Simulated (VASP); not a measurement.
# CaCu5 (P6/mmm) in VASP: single point with PBE+D3(BJ)

Aim: the single point of CaCu5 with PBE+D3(BJ).

Program: VASP 6.6.1. These are calculated values, not measurements. Logs are shortened: lines on timing, memory, paths and dates and some standing lists are left out, and cuts for length are marked.

## (1) The cell of the first run

It takes space group P6/mmm (No. 191, hexagonal). The conventional cell has a = 5.007 Å, b = 5.007 Å, c = 4.001 Å, α = 90.00°, β = 90.00°, γ = 120.00°. Ca (site symmetry 6/mmm) has 18 Cu at 2.89 to 3.20 Å within 3.8 Å. Within 3.3 Å of Cu (site symmetry -6m2) lie 9 Cu at 2.47 to 2.89 Å and 3 Ca at 2.89 Å. Within 3.3 Å of Cu (site symmetry mmm) lie 8 Cu at 2.47 to 2.50 Å and 4 Ca at 3.20 Å.

## (2) Single point, PBE+D3(BJ)

INCAR

```
ALGO     = Fast           # electronic algorithm
EDIFF    = 1E-6           # SCF threshold, eV
ENCUT    = 520            # plane-wave cutoff, eV
GGA      = PE             # functional
ISIF     = 2              # what is computed and relaxed
ISMEAR   = 0              # smearing method
IVDW     = 12             # dispersion correction
LASPH    = True           # aspherical terms in the spheres
LCHARG   = True           # write CHGCAR
LELF     = True           # ELF
LREAL    = False          # projectors in reciprocal space
LVHAR    = True         
LWAVE    = False          # write WAVECAR
NBANDS   = 42             # bands
NELM     = 100            # most SCF steps
PREC     = Accurate       # precision mode
SIGMA    = 0.1            # smearing width, eV
```

KPOINTS

```
k-points
0
Gamma
  9 9 10
```

POSCAR

```
CaCu5
1.0
    5.0065912252      0.0000000029      0.0000000000
   -2.5032956151      4.3358351860      0.0000000000
    0.0000000000      0.0000000000      4.0012560525
Ca Cu
1 5
Direct
    0.0000000000      0.0000000000      0.0000000000
    0.3333333333      0.6666666667      0.0000000000
    0.6666666667      0.3333333333      0.0000000000
    0.5000000000      0.0000000000      0.5000000000
    0.5000000000      0.5000000000      0.5000000000
    0.0000000000      0.5000000000      0.5000000000
```

Potentials or basis: VASP PAW PBE potentials, release 64 (Ca_sv, Cu).

On the command line:

```console
$ cat potpaw_PBE.64/Ca_sv/POTCAR potpaw_PBE.64/Cu/POTCAR > POTCAR
$ mpirun -np 1 vasp_std > vasp.out
```

OUTCAR:

```text
EDIFF = 1E-6
   ENCUT = 520
   GGA = PE
   ISIF = 2
   ISMEAR = 0
   IVDW = 12
   LASPH = True
   LREAL = False
   NELM = 100
   PREC = Accurate
 IVDW          = 12

 ion  position               nearest neighbor table
   1  0.000  0.000  0.000-   2 2.89   3 2.89   3 2.89   2 2.89   3 2.89   2 2.89
   2  0.333  0.667  0.000-   6 2.47   6 2.47   4 2.47   4 2.47   5 2.47   5 2.47   1 2.89   1 2.89
                             1 2.89
   3  0.667  0.333  0.000-   6 2.47   6 2.47   4 2.47   4 2.47   5 2.47   5 2.47   1 2.89   1 2.89
                             1 2.89
   4  0.500  0.000  0.500-   2 2.47   3 2.47   2 2.47   3 2.47   5 2.50   5 2.50   6 2.50   6 2.50

   5  0.500  0.500  0.500-   2 2.47   3 2.47   2 2.47   3 2.47   6 2.50   6 2.50   4 2.50   4 2.50

   6  0.000  0.500  0.500-   2 2.47   3 2.47   2 2.47   3 2.47   5 2.50   5 2.50   4 2.50   4 2.50

  LATTYP: Found a hexagonal cell.
 ALAT       =     5.0065912252
 C/A-ratio  =     0.7991976721

  Lattice vectors:

 A1 = (   5.0065912252,   0.0000000029,   0.0000000000)
 A2 = (  -2.5032956151,   4.3358351860,   0.0000000000)
 A3 = (   0.0000000000,   0.0000000000,   4.0012560525)

Analysis of symmetry for initial positions (statically):
=====================================================================
 Subroutine PRICEL returns:
 Original cell was already a primitive cell.

 Routine SETGRP: Setting up the symmetry group for a
 hexagonal supercell.

 Subroutine GETGRP returns: Found 24 space group operations
 (whereof 24 operations were pure point group operations)
 out of a pool of 24 trial point group operations.

The static configuration has the point symmetry D_6h.

Analysis of symmetry for dynamics (positions and initial velocities):
=====================================================================
 Subroutine PRICEL returns:
 Original cell was already a primitive cell.

 Routine SETGRP: Setting up the symmetry group for a
 hexagonal supercell.

 Subroutine GETGRP returns: Found 24 space group operations
 (whereof 24 operations were pure point group operations)
 out of a pool of 24 trial point group operations.

The dynamic configuration has the point symmetry D_6h.

 Subroutine INISYM returns: Found 24 space group operations
 (whereof 24 operations are pure point group operations),
 and found     1 'primitive' translations

----------------------------------------------------------------------------------------

                                     Primitive cell

  volume of cell :      86.8583

  direct lattice vectors                    reciprocal lattice vectors
[... 101 lines left out ...]
   ISIF   =      2    stress and relaxation
   ISYM   =      2    0-nonsym 1-usesym 2-fastsym
   POTIM  = 0.5000    time-step for ionic-motion
   TEBEG  =    0.0;   TEEND  =   0.0 temperature during run
   PSTRESS=    0.0 pullay stress
   NELECT =      65.0000    total number of electrons
   NUPDOWN=      -1.0000    fix difference up-down
   EMIN   =  10.00;   EMAX   =-10.00  energy-range for DOS
   EFERMI =   0.00;   METHOD = LEGACY
   ISMEAR =     0;   SIGMA  =   0.10  broadening in eV -4-tet -1-fermi 0-gaus
   EFERMI_NEDOS =   21; number of points for ismear=-14 and -15
   IALGO  =     68    algorithm
   IMIX   =      4    mixing-type and parameters
     AMIX     =   0.40;   BMIX     =  1.00
     AMIX_MAG =   1.60;   BMIX_MAG =  1.00
  volume/ion in A,a.u.               =      14.48        97.69
  Fermi-wavevector in a.u.,A,eV,Ry     =   1.486308  2.808715 30.056794  2.209112
  Thomas-Fermi vector in A             =   2.599611
   LORBIT       =      0    0 simple, 1 ext, 2 COOP (PROOUT), +10 PAW based schemes
   GGA     = PE    functional components
   LHFCALC =     F    Hartree Fock is set to
   AEXX    =    0.0000 exact exchange contribution
   IVDW    =    12    specifies the selected vdW correction
   LEPSILON=     F    determine dielectric tensor
   LRPA    =     F    only Hartree local field effects (RPA)
 non-spin polarized calculation
 RMM-DIIS sequential band-by-band and
 Gauss-broadening in eV      SIGMA  =   0.10
  energy-cutoff  :      520.00
  volume of cell :       86.86
 maximum number of plane-waves:      2361
 NGX is ok and might be reduce to    40
   NGX = 19   NGY = 19   NGZ = 15

 number of electron      65.0000066 magnetization

 Free energy of the ion-electron system (eV)
  ---------------------------------------------------
  ext. energy  EPLUGINS =         0.00000000
  ---------------------------------------------------
  free energy    TOTEN  =       -21.23841401 eV

  energy without entropy =      -21.22476319  energy(sigma->0) =      -21.23158860

 E-fermi :   6.3941     XC(G=0): -11.5695

 val. band max:        6.3822227713   @ k =   0.4444   0.1111   0.4000
 cond. band min:       6.3963193881   @ k =   0.3333   0.1111   0.4000
 fundamental gap:      0.0140966168
 Fermi energy:         6.3941430117

 k-point     1 :       0.0000    0.0000    0.0000
  band No.  band energies     occupation
      1     -34.3194      2.00000
      2     -15.3873      2.00000
      3     -15.3873      2.00000
      4     -15.3602      2.00000
      5      -2.0854      2.00000
      6       1.3609      2.00000
[... 1069 lines left out ...]
     41      13.2697      0.00000
     42      13.3047      0.00000

 [... further k-points ...]

------------------------ aborting loop because EDIFF is reached ----------------------------------------

 Edisp (eV)   -3.02584

 E8    (eV) :    -1.3401

  FORCE on cell =-STRESS in cart. coord.  units (eV):
  Direction    XX          YY          ZZ          XY          YZ          ZX
  --------------------------------------------------------------------------------------
  -------------------------------------------------------------------------------------
  Total       0.29771     0.29771     0.25976     0.00000     0.00000    -0.00000
  in kB       5.49143     5.49143     4.79146     0.00000     0.00000    -0.00000
  external pressure =        5.26 kB  Pullay stress =        0.00 kB

 VOLUME and BASIS-vectors are now :
 -----------------------------------------------------------------------------
  energy-cutoff  :      520.00
  volume of cell :       86.86
      direct lattice vectors                 reciprocal lattice vectors
     5.006591225  0.000000003  0.000000000     0.199736698  0.115318037  0.000000000
    -2.503295615  4.335835186  0.000000000    -0.000000000  0.230636073  0.000000000
     0.000000000  0.000000000  4.001256052     0.000000000  0.000000000  0.249921521

 POSITION                                       TOTAL-FORCE (eV/Angst)
 -----------------------------------------------------------------------------------
      0.00000      0.00000      0.00000        -0.000000      0.000000      0.000000
     -0.00000      2.89056      0.00000         0.000000     -0.000000      0.000000
      2.50330      1.44528      0.00000        -0.000000      0.000000      0.000000
      2.50330      0.00000      2.00063        -0.000000      0.000000      0.000000
      1.25165      2.16792      2.00063        -0.000000      0.000000      0.000000
     -1.25165      2.16792      2.00063        -0.000000      0.000000      0.000000
 -----------------------------------------------------------------------------------
    total drift:                               -0.000000     -0.000000     -0.000000

  FREE ENERGIE OF THE ION-ELECTRON SYSTEM (eV)
  ---------------------------------------------------
  free  energy   TOTEN  =       -24.2642572020 eV

  energy  without entropy=      -24.2506063865  energy(sigma->0) =      -24.25743179
```

OSZICAR:

```text
N       E                     dE             d eps       ncg     rms          rms(c)
DAV:   1     0.604938150585E+03    0.60494E+03   -0.28340E+04  6072   0.245E+03
DAV:   2     0.369608590863E+02   -0.56798E+03   -0.54922E+03  6048   0.470E+02
DAV:   3    -0.244824089011E+02   -0.61443E+02   -0.55255E+02  6576   0.197E+02
[... 16 lines left out ...]
RMM:  20    -0.212384080830E+02   -0.48339E-05   -0.47227E-05  9221   0.224E-02    0.672E-04
RMM:  21    -0.212384108775E+02   -0.27945E-05   -0.27458E-05  8365   0.176E-02    0.498E-04
RMM:  22    -0.212384124431E+02   -0.15655E-05   -0.16353E-05  7581   0.141E-02    0.174E-04
RMM:  23    -0.212384134126E+02   -0.96953E-06   -0.10217E-05  6866   0.121E-02    0.257E-04
RMM:  24    -0.212384140088E+02   -0.59621E-06   -0.63914E-06  6312   0.102E-02
   1 F= -.24264257E+02 E0= -.24257432E+02  d E =-.136508E-01
```

Run time: 9.9 min. Hardware: 1 thread of Intel Xeon Platinum 8259CL at 2.50GHz (Skylake/Cascade Lake), shared host; peak memory 0.37 GiB.

What came out:

```yaml
Free_energy: -24.2643 eV
Pressure: 0.5 GPa
Band_gap_on_the_k_mesh: zero (an odd number of electrons rules out a gap without spin polarisation)
Dispersion_energy_per_atom: -0.504 eV
```
